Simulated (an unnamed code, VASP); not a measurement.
# Cross-check of B27P26 (V_P) between VASP and the unnamed code, part 2 of 2

Aim: how closely do two programs agree when they are given the same cell, functional and k mesh? Of the first pair: The structure shown is the start of the unnamed-code relaxation below; VASP solves that cell, so the two are compared at the walk's first step.

VASP 6.6.1 and the unnamed code.

So far. Step 3 (VASP: single point, r2SCAN, start cell, pair 1): The run ends at a pressure of -1.23 GPa, with forces up to 2.0 eV/Å.

## 6. VASP: single point, r2SCAN, relaxed atoms in a fixed cell, pair 2

Level of this step: r2SCAN, spin-polarised from a ferromagnetic start; plane waves and PAW (B, P) (VASP).

The same cell, functional and mesh now go to VASP, with its own data sets.

INCAR reads:

```
SYSTEM = B27P26
PREC = Accurate
ENCUT = 460
EDIFF = 1E-06
NELM = 200
ISMEAR = 0
SIGMA = 0.01
LREAL = Auto
ALGO = Normal
METAGGA = R2SCAN
LASPH = .TRUE.
NBANDS = 144
ISPIN = 2
MAGMOM = 0 0 0 0 0 0 0 0 0.09 0.01 0 0.01 0 0 0.09 0.01 0.09 0.08 0 0 0.01 0 0 0 0.01 0 0.01 -0 0 -0 0 0 -0 0 -0 -0 -0 -0 -0 0 -0 -0 -0 -0 -0 -0 -0 -0 0 -0 -0 -0 -0
LORBIT = 11
LWAVE = .FALSE.
LCHARG = .FALSE.
ISIF = 2
ISYM = 0
NUPDOWN = 1
GGA_COMPAT = .FALSE.
LMIXTAU = .TRUE.
KPAR = 4
```

POSCAR reads:

```
B27P26
1.0
    0.0000000000      6.8045562300      6.8045562300
    6.8045562300      0.0000000000      6.8045562300
    6.8045562300      6.8045562300      0.0000000000
B P
27 26
Direct
    0.9998336597      0.0005163827      0.9997540924
    0.9999670832      0.0002630021      0.3330057921
    0.9999998152      0.0002207483      0.6666801473
    0.9999828001      0.3337779411      0.9994716600
    0.9999777983      0.3337867612      0.3330165073
    0.9999419102      0.3337534120      0.6665898221
    0.0000062558      0.6674457621      0.9994413915
    0.9999414658      0.6673583448      0.3329801747
    0.9817502299      0.6731694335      0.6723779241
    0.3331010293      0.0006670713      0.9998474658
    0.3336414384      0.0002207483      0.3330385241
    0.3331169985      0.0007819419      0.6661557074
    0.3336455745      0.3338119119      0.9994331955
    0.3335511131      0.3337534120      0.3329806192
    0.3393728893      0.3154765949      0.6724115982
    0.3331163316      0.6669295607      0.9999910074
    0.3393392151      0.6731694335      0.3147889389
    0.3401123456      0.6739416988      0.6731510545
    0.6666888316      0.0004826650      0.9997275405
    0.6667153834      0.0005163827      0.3328723687
    0.6668087568      0.0006670713      0.6661397383
    0.6667173654      0.3336365028      0.9997560744
    0.6664329510      0.3337779411      0.3330215091
    0.6663944866      0.3338119119      0.6666842835
    0.6668422275      0.6669044857      0.9998809364
    0.6664026825      0.6674457621      0.3330449648
    0.6669522985      0.6669295607      0.6661550405
    0.2499440377      0.2504130086      0.2496207208
    0.2492271853      0.2533912936      0.5822658942
    0.2493627321      0.2532723706      0.9147333142
    0.2492311392      0.5830451392      0.2525922994
    0.2494985424      0.5833030278      0.9148823555
    0.2493411293      0.9155795699      0.2524616819
    0.2494890981      0.9156764734      0.5825278071
    0.2497653416      0.9171678029      0.9163883488
    0.5832458396      0.2504762652      0.2497202856
    0.5816946053      0.2532723706      0.5824014410
    0.5832694806      0.2504447397      0.9163081895
    0.5817269138      0.5831584436      0.2524883882
    0.5818436466      0.5833030278      0.5825372513
    0.5833569408      0.5835730635      0.9163956498
    0.5832642891      0.9170659970      0.2496883783
    0.5833496399      0.9171678029      0.5828040505
    0.5833453038      0.9171516362      0.9163840127
    0.9166095661      0.2504468080      0.2496482750
    0.9165820119      0.2504130086      0.5829827466
    0.9166815767      0.2504762652      0.9162845485
    0.9165917517      0.5837492766      0.2496304606
    0.9195535905      0.5830451392      0.5822698481
    0.9194496792      0.5831584436      0.9147656227
    0.9166768833      0.9170547411      0.2497155922
    0.9194229729      0.9155795699      0.5823798383
    0.9166496694      0.9170659970      0.9163029980
```

KPOINTS reads:

```
Points of the shifted mesh
8
Reciprocal
 0.2500000000  0.2500000000  0.2500000000 1
 0.2500000000  0.2500000000  0.7500000000 1
 0.2500000000  0.7500000000  0.2500000000 1
 0.2500000000  0.7500000000  0.7500000000 1
 0.7500000000  0.2500000000  0.2500000000 1
 0.7500000000  0.2500000000  0.7500000000 1
 0.7500000000  0.7500000000  0.2500000000 1
 0.7500000000  0.7500000000  0.7500000000 1
```

PAW data sets: B and P (PBE family, release 64).

Launch:

```
mpirun -np 8 vasp_std
```

The log of the run:

```text
[banner, memory and clock lines left out]
running    8 mpi-ranks, on    1 nodes
[...]
[... a notice as in an earlier step ...]

 [... a notice as in an earlier step ...]

 LDA part: xc-table for (None), standard interpolation
 POSCAR, INCAR and KPOINTS ok, starting setup
[...]
entering main loop
       N       E                     dE             d eps       ncg     rms          rms(c)
DAV:   1     0.513636731162E+03    0.51364E+03   -0.88910E+04  4608   0.122E+03
DAV:   2    -0.437915411174E+03   -0.95155E+03   -0.89803E+03  5592   0.220E+02
DAV:   3    -0.499909454151E+03   -0.61994E+02   -0.61030E+02  5720   0.531E+01
DAV:   4    -0.501290213127E+03   -0.13808E+01   -0.13702E+01  5752   0.843E+00
[...]
DAV:  16    -0.452663911668E+03   -0.68837E-05   -0.20863E-05  5712   0.146E-02    0.582E-03
DAV:  17    -0.452663913587E+03   -0.19188E-05   -0.34046E-06  4232   0.540E-03    0.252E-03
DAV:  18    -0.452663913848E+03   -0.26123E-06   -0.50055E-07  3200   0.215E-03
   1 F= -.45266391E+03 E0= -.45266391E+03  d E =-.581063E-18  mag=     1.0000
```

OUTCAR, selected parts (step 6):

```text
  FREE ENERGIE OF THE ION-ELECTRON SYSTEM (eV)
  ---------------------------------------------------
  free  energy   TOTEN  =      -452.6639138484 eV

  energy  without entropy=     -452.6639138484  energy(sigma->0) =     -452.66391385

 magnetization (x)
# of ion       s       p       d       tot
------------------------------------------
    1        0.000   0.002   0.000   0.002
    2        0.001   0.003   0.000   0.003
    3        0.000   0.002   0.000   0.003
    4        0.001   0.003   0.000   0.003
    5        0.000   0.001   0.000   0.001
    6        0.001   0.001   0.000   0.002
    7        0.000   0.002   0.000   0.003
    8        0.001   0.001   0.000   0.002
    9        0.024   0.089   0.000   0.113
   10        0.006   0.004   0.000   0.011
   11        0.000   0.002   0.000   0.003
   12        0.005   0.005   0.000   0.010
   13        0.000   0.002   0.000   0.003
[...]
--------------------------------------------------
tot          0.131   0.338   0.000   0.468

[... 1 part as in an earlier step ...]
```

The run ends at a pressure of -0.91 GPa, with forces up to 0.033 eV/Å.

## 7. Side by side

What differs besides the data sets and the points named for the pairs above, as far as they apply: site moments are counted in spheres of each program's own size. Total energies have different zeros and are not compared.

Compared:

```tsv
quantity	unnamed code	VASP	difference
total moment, fixed by the input (μB)	1.00	1.00	0.00
moment on B15 (μB)	0.10	0.11	-0.02
moment on B9 (μB)	0.10	0.11	-0.02
moment on B17 (μB)	0.10	0.11	-0.02
moment on B18 (μB)	0.08	0.09	-0.01
```

The largest component of a force difference here is 15 meV/Å.

## 8. Outcome

- r.m.s. force difference (single point, r2SCAN, start cell, pair 1): 0.77 % of the r.m.s. force
- difference in moment on B15 (single point, r2SCAN, relaxed atoms in a fixed cell, pair 2): -0.018 μB

What this shows: The r.m.s. force difference is 0.77 % of the r.m.s. force (single point, r2SCAN, start cell, pair 1), within the 3 % picked in this series as the mark of a large difference. How closely two codes agree says nothing of how well the functional describes the real material.

[Lines on the potential files, build, host, timing and source positions are cut from VASP's logs without a mark.]

[Logs are printed without paths, hosts, clocks, repeated set-up lines and the standing remarks that a program may print on its own settings, such as how far it seeks lower states.]

[Hosts, paths, dates, database ids (printed as entryN), source tags and the programs' standing remarks are cut or masked in the printed files.]

[VASP runs that did not converge can be left out without a line of their own.]
